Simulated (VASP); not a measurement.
# BaAs2Rh2 (I4/mmm) in VASP: electric field gradients with PBEsol

Aim: the electric field gradients of BaAs2Rh2 with PBEsol.

Everything below comes from runs of VASP 6.6.1. Logs are shortened: lines on timing, memory, paths and dates and some standing lists are left out, and cuts for length are marked.

### Step 1. The cell of the first run

It takes space group I4/mmm (No. 139, tetragonal). Conventional cell: a = 4.037 Å, b = 4.037 Å, c = 12.711 Å, α = 90.00°, β = 90.00°, γ = 90.00°. Within 4.6 Å of Ba (site symmetry 4/mmm) lie 10 As at 3.38 to 4.54 Å and 8 Rh at 3.76 Å and 4 Ba at 4.04 Å. As (site symmetry 4mm) has 4 Rh at 2.44 Å within 3.2 Å. Within 3.2 Å of Rh (site symmetry -4m2) lie 4 As at 2.44 Å and 4 Rh at 2.85 Å.

### Step 2. Electric field gradients, PBEsol

INCAR reads:

```
SYSTEM = BaAs2Rh2
  ALGO = Normal
  EDIFF = 1E-8
  ENCUT = 400
  GGA = PS
  GGA_COMPAT = .FALSE.
  ISIF = 2
  ISMEAR = -1
  LASPH = .TRUE.
  LCHARG = .FALSE.
  LEFG = .TRUE.
  LREAL = .FALSE.
  LWAVE = .FALSE.
  NBANDS = 33
  NELM = 120
  PREC = Accurate
  SIGMA = 0.15
```

KPOINTS reads:

```
k-points
0
G
  12 12 12
  0 0 0
```

POSCAR reads:

```
BaAs2Rh2
1.0
   -2.0182987587      2.0182987587      6.3555254333
    2.0182987587     -2.0182987587      6.3555254333
    2.0182987587      2.0182987587     -6.3555254333
Ba As Rh
1 2 2
Direct
    0.0000000000      0.0000000000      0.0000000000
    0.3572040420      0.3572040420      0.0000000000
    0.6427959580      0.6427959580      0.0000000000
    0.7500000000      0.2500000000      0.5000000000
    0.2500000000      0.7500000000      0.5000000000
```

Potentials or basis: VASP PAW PBE potentials, release 64 (Ba_sv, As, Rh_pv).

Command:

```bash
> cat potpaw_PBE.64/Ba_sv/POTCAR potpaw_PBE.64/As/POTCAR potpaw_PBE.64/Rh_pv/POTCAR > POTCAR
> mpirun -np 1 vasp_std > vasp.out
```

OUTCAR:

```text
SYSTEM = BaAs2Rh2
   EDIFF = 1E-8
   ENCUT = 400
   GGA = PS
   ISIF = 2
   ISMEAR = -1
   LASPH = .TRUE.
   LREAL = .FALSE.
   NELM = 120
   PREC = Accurate

 ion  position               nearest neighbor table
   1  0.000  0.000  0.000-   3 3.38   3 3.38   3 3.38   2 3.38   3 3.38   2 3.38   2 3.38   2 3.38
                             4 3.76   5 3.76   5 3.76   4 3.76   4 3.76   4 3.76   5 3.76   5 3.76
   2  0.357  0.357  0.000-   4 2.44   5 2.44   5 2.44   4 2.44   1 3.38   1 3.38   1 3.38   1 3.38

   3  0.643  0.643  0.000-   5 2.44   4 2.44   4 2.44   5 2.44   1 3.38   1 3.38   1 3.38   1 3.38

   4  0.750  0.250  0.500-   2 2.44   3 2.44   2 2.44   3 2.44   5 2.85   5 2.85   5 2.85   5 2.85
                             1 3.76   1 3.76   1 3.76   1 3.76
   5  0.250  0.750  0.500-   2 2.44   3 2.44   2 2.44   3 2.44   4 2.85   4 2.85   4 2.85   4 2.85
                             1 3.76   1 3.76   1 3.76   1 3.76

  LATTYP: Found a body centered tetragonal cell.
 ALAT       =     4.0365975174
 C/A-ratio  =     3.1489517624

  Lattice vectors:

 A1 = (  -2.0182987587,   2.0182987587,   6.3555254333)
 A2 = (   2.0182987587,  -2.0182987587,   6.3555254333)
 A3 = (   2.0182987587,   2.0182987587,  -6.3555254333)

Analysis of symmetry for initial positions (statically):
=====================================================================
 Subroutine PRICEL returns:
 Original cell was already a primitive cell.

 Routine SETGRP: Setting up the symmetry group for a
 body centered tetragonal supercell.

 Subroutine GETGRP returns: Found 16 space group operations
 (whereof 16 operations were pure point group operations)
 out of a pool of 16 trial point group operations.

The static configuration has the point symmetry D_4h.

Analysis of symmetry for dynamics (positions and initial velocities):
=====================================================================
 Subroutine PRICEL returns:
 Original cell was already a primitive cell.

 Routine SETGRP: Setting up the symmetry group for a
 body centered tetragonal supercell.

 Subroutine GETGRP returns: Found 16 space group operations
 (whereof 16 operations were pure point group operations)
 out of a pool of 16 trial point group operations.

The dynamic configuration has the point symmetry D_4h.

 Subroutine INISYM returns: Found 16 space group operations
 (whereof 16 operations are pure point group operations),
 and found     1 'primitive' translations

----------------------------------------------------------------------------------------

                                     Primitive cell

  volume of cell :     103.5577

  direct lattice vectors                    reciprocal lattice vectors
    -2.018298759  2.018298759  6.355525433     0.000000000  0.247733393  0.078671702
     2.018298759 -2.018298759  6.355525433     0.247733393  0.000000000  0.078671702
     2.018298759  2.018298759 -6.355525433     0.247733393  0.247733393  0.000000000

  length of vectors
     6.967048392  6.967048392  6.967048392     0.259925125  0.259925125  0.350347925

  position of ions in fractional coordinates (direct lattice)
     0.000000000  0.000000000  0.000000000
     0.357204042  0.357204042  0.000000000
     0.642795958  0.642795958  0.000000000
     0.750000000  0.250000000  0.500000000
     0.250000000  0.750000000  0.500000000

  ion indices of the primitive-cell ions
   primitive index   ion index
                 1           1
                 2           2
                 3           3
                 4           4
                 5           5

----------------------------------------------------------------------------------------

 KPOINTS: k-points

Automatic generation of k-mesh.
 Grid dimensions read from file:
 generate k-points for:   12   12   12

 Generating k-lattice:

  Cartesian coordinates                     Fractional coordinates (reciprocal lattice)
     0.000000000  0.020644449  0.006555975     0.083333333  0.000000000  0.000000000
     0.020644449  0.000000000  0.006555975     0.000000000  0.083333333  0.000000000
     0.020644449  0.020644449  0.000000000     0.000000000  0.000000000  0.083333333

  Length of vectors
     0.021660427  0.021660427  0.029195660

  Shift w.r.t. Gamma in fractional coordinates (k-lattice)
     0.000000000  0.000000000  0.000000000

 Subroutine IBZKPT returns following result:
 ===========================================

 Found    163 irreducible k-points:

 Following reciprocal coordinates:
            Coordinates               Weight
  0.000000  0.000000  0.000000      1.000000
  0.083333  0.000000 -0.000000      8.000000
  0.166667  0.000000 -0.000000      8.000000
  0.250000  0.000000  0.000000      8.000000
  0.333333  0.000000 -0.000000      8.000000
  0.416667  0.000000  0.000000      8.000000
[... 16 lines left out ...]
  0.500000  0.166667 -0.000000     16.000000
 -0.416667  0.166667  0.000000     16.000000
 [... further k-points ...]
   k-points           NKPTS =    163   k-points in BZ     NKDIM =    163   number of bands    NBANDS=     33
   number of dos      NEDOS =    301   number of ions     NIONS =      5
   total plane-waves  NPLWV = 110592
   dimension x,y,z NGX =    48 NGY =   48 NGZ =   48
   dimension x,y,z NGXF=    96 NGYF=   96 NGZF=   96
   ions per type =               1   2   2
   NGX,Y,Z   is equivalent  to a cutoff of  11.45, 11.45, 11.45 a.u.
   NGXF,Y,Z  is equivalent  to a cutoff of  22.91, 22.91, 22.91 a.u.
 SYSTEM =  BaAs2Rh2
   PREC   = accura    normal or accurate (medium, high low for compatibility)
   ISTART =      0    job   : 0-new  1-cont  2-samecut
   ICHARG =      2    charge: 1-file 2-atom 10-const
   ISPIN  =      1    spin polarized calculation?
   LNONCOLLINEAR =      F non collinear calculations
   LSORBIT =      F    spin-orbit coupling
   LASPH  =      T    aspherical Exc in radial PAW
   ENCUT  =  400.0 eV  29.40 Ry    5.42 a.u.  11.36 11.36 11.36*2*pi/ulx,y,z
   NELM   =    120;   NELMIN=  2; NELMDL= -5     # of ELM steps
   EDIFF  = 0.1E-07   stopping-criterion for ELM
   LREAL  =      F    real-space projection
   EDIFFG = 0.1E-06   stopping-criterion for IOM
   NSW    =      0    number of steps for IOM
   IBRION =     -1    ionic relax: 0-MD 1-quasi-New 2-CG
   NFREE  =      0    steps in history (QN), initial steepest desc. (CG)
   ISIF   =      2    stress and relaxation
   ISYM   =      2    0-nonsym 1-usesym 2-fastsym
   POTIM  = 0.5000    time-step for ionic-motion
   TEBEG  =    0.0;   TEEND  =   0.0 temperature during run
   PSTRESS=    0.0 pullay stress
   NELECT =      50.0000    total number of electrons
   NUPDOWN=      -1.0000    fix difference up-down
   EMIN   =  10.00;   EMAX   =-10.00  energy-range for DOS
   EFERMI =   0.00;   METHOD = LEGACY
   ISMEAR =    -1;   SIGMA  =   0.15  broadening in eV -4-tet -1-fermi 0-gaus
   EFERMI_NEDOS =   21; number of points for ismear=-14 and -15
   IALGO  =     38    algorithm
   IMIX   =      4    mixing-type and parameters
     AMIX     =   0.40;   BMIX     =  1.00
     AMIX_MAG =   1.60;   BMIX_MAG =  1.00
  volume/ion in A,a.u.               =      20.71       139.77
  Fermi-wavevector in a.u.,A,eV,Ry     =   1.284313  2.426999 22.442247  1.649459
  Thomas-Fermi vector in A             =   2.416514
   LORBIT       =      0    0 simple, 1 ext, 2 COOP (PROOUT), +10 PAW based schemes
   GGA     = PS    functional components
   LHFCALC =     F    Hartree Fock is set to
   AEXX    =    0.0000 exact exchange contribution
   IVDW    =     0    specifies the selected vdW correction
   LEPSILON=     F    determine dielectric tensor
   LRPA    =     F    only Hartree local field effects (RPA)
 non-spin polarized calculation
  energy-cutoff  :      400.00
  volume of cell :      103.56
 maximum number of plane-waves:      1912
 NGX is ok and might be reduce to    48
   NGX = 23   NGY = 23   NGZ = 23

 number of electron      49.9999992 magnetization

 Free energy of the ion-electron system (eV)
  ---------------------------------------------------
  ext. energy  EPLUGINS =         0.00000000
  ---------------------------------------------------
  free energy    TOTEN  =       -32.88070364 eV

  energy without entropy =      -32.64579614  energy(sigma->0) =      -32.76324989

 E-fermi :   6.7978     XC(G=0): -11.0877

 val. band max:        6.7960749571   @ k =  -0.4167   0.5000   0.2500
 cond. band min:       6.7994226589   @ k =  -0.0833   0.0833   0.0833
 fundamental gap:      0.0033477018
 Fermi energy:         6.7977589862

 k-point     1 :       0.0000    0.0000    0.0000
  band No.  band energies     occupation
      1     -40.0914      2.00000
      2     -40.0914      2.00000
      3     -39.8920      2.00000
      4     -39.8920      2.00000
      5     -39.8831      2.00000
      6     -39.8336      2.00000
[... 25 lines left out ...]
     32      11.5837      0.00000
     33      12.0942      0.00000

 k-point     2 :       0.0833    0.0000   -0.0000
  band No.  band energies     occupation
      1     -40.0885      2.00000
      2     -40.0881      2.00000
      3     -39.8960      2.00000
      4     -39.8955      2.00000
      5     -39.8822      2.00000
      6     -39.8344      2.00000
[... 25 lines left out ...]
     32      11.5407      0.00000
     33      11.7216      0.00000
[... 754 lines left out ...]
     32      11.2298      0.00000
     33      11.9745      0.00000

 k-point    24 :      -0.4167    0.1667    0.0000
  band No.  band energies     occupation
      1     -40.0774      2.00000
      2     -40.0331      2.00000
      3     -39.9573      2.00000
      4     -39.9123      2.00000
      5     -39.8631      2.00000
      6     -39.8520      2.00000
[... 25 lines left out ...]
     32      11.3483      0.00000
     33      11.9317      0.00000

 [... further k-points ...]

------------------------ aborting loop because EDIFF is reached ----------------------------------------

  FORCE on cell =-STRESS in cart. coord.  units (eV):
  Direction    XX          YY          ZZ          XY          YZ          ZX
  --------------------------------------------------------------------------------------
  -------------------------------------------------------------------------------------
  Total        0.2682014      0.2682014      0.2137912      0.0000000      0.0000000     -0.0000000
  in kB        4.1494373      4.1494373      3.3076386      0.0000000      0.0000000     -0.0000000
  external PRESSURE =       3.8688377 kB  Pullay stress =       0.0000000 kB

 VOLUME and BASIS-vectors are now :
 -----------------------------------------------------------------------------
  energy-cutoff  :      400.00
  volume of cell :      103.56
      direct lattice vectors                 reciprocal lattice vectors
    -2.018298759  2.018298759  6.355525433     0.000000000  0.247733393  0.078671702
     2.018298759 -2.018298759  6.355525433     0.247733393  0.000000000  0.078671702
     2.018298759  2.018298759 -6.355525433     0.247733393  0.247733393  0.000000000

 POSITION                                       TOTAL-FORCE (eV/Angst)
 -----------------------------------------------------------------------------------
      0.00000      0.00000      0.00000        -0.000000     -0.000000     -0.000000
      0.00000      0.00000      4.54044        -0.000000     -0.000000     -0.003338
      0.00000      0.00000      8.17061         0.000000      0.000000      0.003338
      0.00000      2.01830      3.17776        -0.000000     -0.000000     -0.000000
      2.01830      0.00000      3.17776        -0.000000     -0.000000     -0.000000
 -----------------------------------------------------------------------------------
    total drift:                                0.000000     -0.000000      0.000000

  FREE ENERGIE OF THE ION-ELECTRON SYSTEM (eV)
  ---------------------------------------------------
  free  energy   TOTEN  =       -32.8807036374 eV

  energy  without entropy=      -32.6457961404  energy(sigma->0) =      -32.76324989

 Electric field gradients (V/A^2)
---------------------------------------------------------------------
 ion       V_xx      V_yy      V_zz      V_xy      V_xz      V_yz
---------------------------------------------------------------------
   1      41.828    41.828   -83.655     0.000     0.000     0.000
   2      14.885    14.885   -29.771     0.000     0.000     0.000
   3      14.885    14.885   -29.771     0.000     0.000     0.000
   4     -10.660   -10.660    21.320     0.002     0.001     0.001
   5     -10.660   -10.660    21.320     0.002     0.001     0.001
---------------------------------------------------------------------

 Electric field gradients after diagonalization (V/A^2)
 (convention: |V_zz| > |V_xx| > |V_yy|)
----------------------------------------------------------------------
 ion       V_xx      V_yy      V_zz     asymmetry (V_yy - V_xx)/ V_zz
----------------------------------------------------------------------
   1      41.828    41.827   -83.655       0.000
   2      14.886    14.885   -29.771       0.000
   3      14.886    14.885   -29.771       0.000
   4     -10.662   -10.658    21.320       0.000
   5     -10.662   -10.658    21.320       0.000
----------------------------------------------------------------------

           NMR quadrupolar parameters

 Cq : quadrupolar parameter    Cq=e*Q*V_zz/h
 eta: asymmetry parameters     (V_yy - V_xx)/ V_zz
 Q  : nuclear electric quadrupole moment in mb (millibarn)
----------------------------------------------------------------------
 ion       Cq(MHz)       eta       Q (mb)
----------------------------------------------------------------------
   1      -0.202       0.000       1.000
   2      -0.072       0.000       1.000
   3      -0.072       0.000       1.000
   4       0.052       0.000       1.000
   5       0.052       0.000       1.000
----------------------------------------------------------------------
```

Run time: 13 min. Hardware: 1 thread of Intel Xeon Platinum 8488C (Sapphire Rapids), shared host; peak memory 0.58 GiB.

Results:

```yaml
Free_energy: -32.8807 eV
Pressure: 0.4 GPa
Largest_force: 0.003 eV/Å
Band_gap_on_the_k_mesh: zero (bands 25 and 26 overlap by 2.11 eV)
Largest_electric_field_gradient_by_atom: Ba -83.7; As -29.8; Rh +21.3 V/Å²
```

Forces on the atoms (eV/Å):
```
Ba   0.000  0.000  0.000
As   0.000  0.000 -0.003
As   0.000  0.000  0.003
Rh   0.000  0.000  0.000
Rh   0.000  0.000  0.000
```

Levels at points of the mesh, in eV from the Fermi level:
| k point | band 22 | band 23 | band 24 | band 25 | band 26 | band 27 | band 28 | band 29 |
| --- | --- | --- | --- | --- | --- | --- | --- | --- |
| (0.00, 0.00, 0.00) | -1.26 | -0.91 | -0.91 | -0.08 | 0.12 | 2.09 | 2.25 | 2.33 |
| (0.50, 0.00, 0.00) | -2.72 | -2.36 | -2.13 | 0.33 | 0.46 | 0.88 | 1.80 | 2.54 |
| (0.50, 0.50, 0.00) | -1.99 | -1.76 | -1.76 | -1.73 | -1.25 | 0.27 | 0.45 | 3.53 |
| (0.50, 0.50, 0.50) | -1.24 | -0.62 | -0.52 | -0.52 | -0.08 | 0.88 | 2.12 | 2.12 |

Electric field gradients, principal values (V/Å²):
| atom | least | middle | greatest (by size) |
| --- | --- | --- | --- |
| 1 Ba | 41.827 | 41.828 | -83.655 |
| 2 As | 14.885 | 14.886 | -29.771 |
| 3 As | 14.885 | 14.886 | -29.771 |
| 4 Rh | -10.658 | -10.662 | 21.320 |
| 5 Rh | -10.658 | -10.662 | 21.320 |

Caveat: without QUAD_EFG the Cq values of the log hold for a quadrupole moment of 1 mb, not for the nuclei; the PAW data sets were made with another functional, which shifts forces and pressure a little; spin-orbit coupling is left out, which moves the levels of the heavy elements.
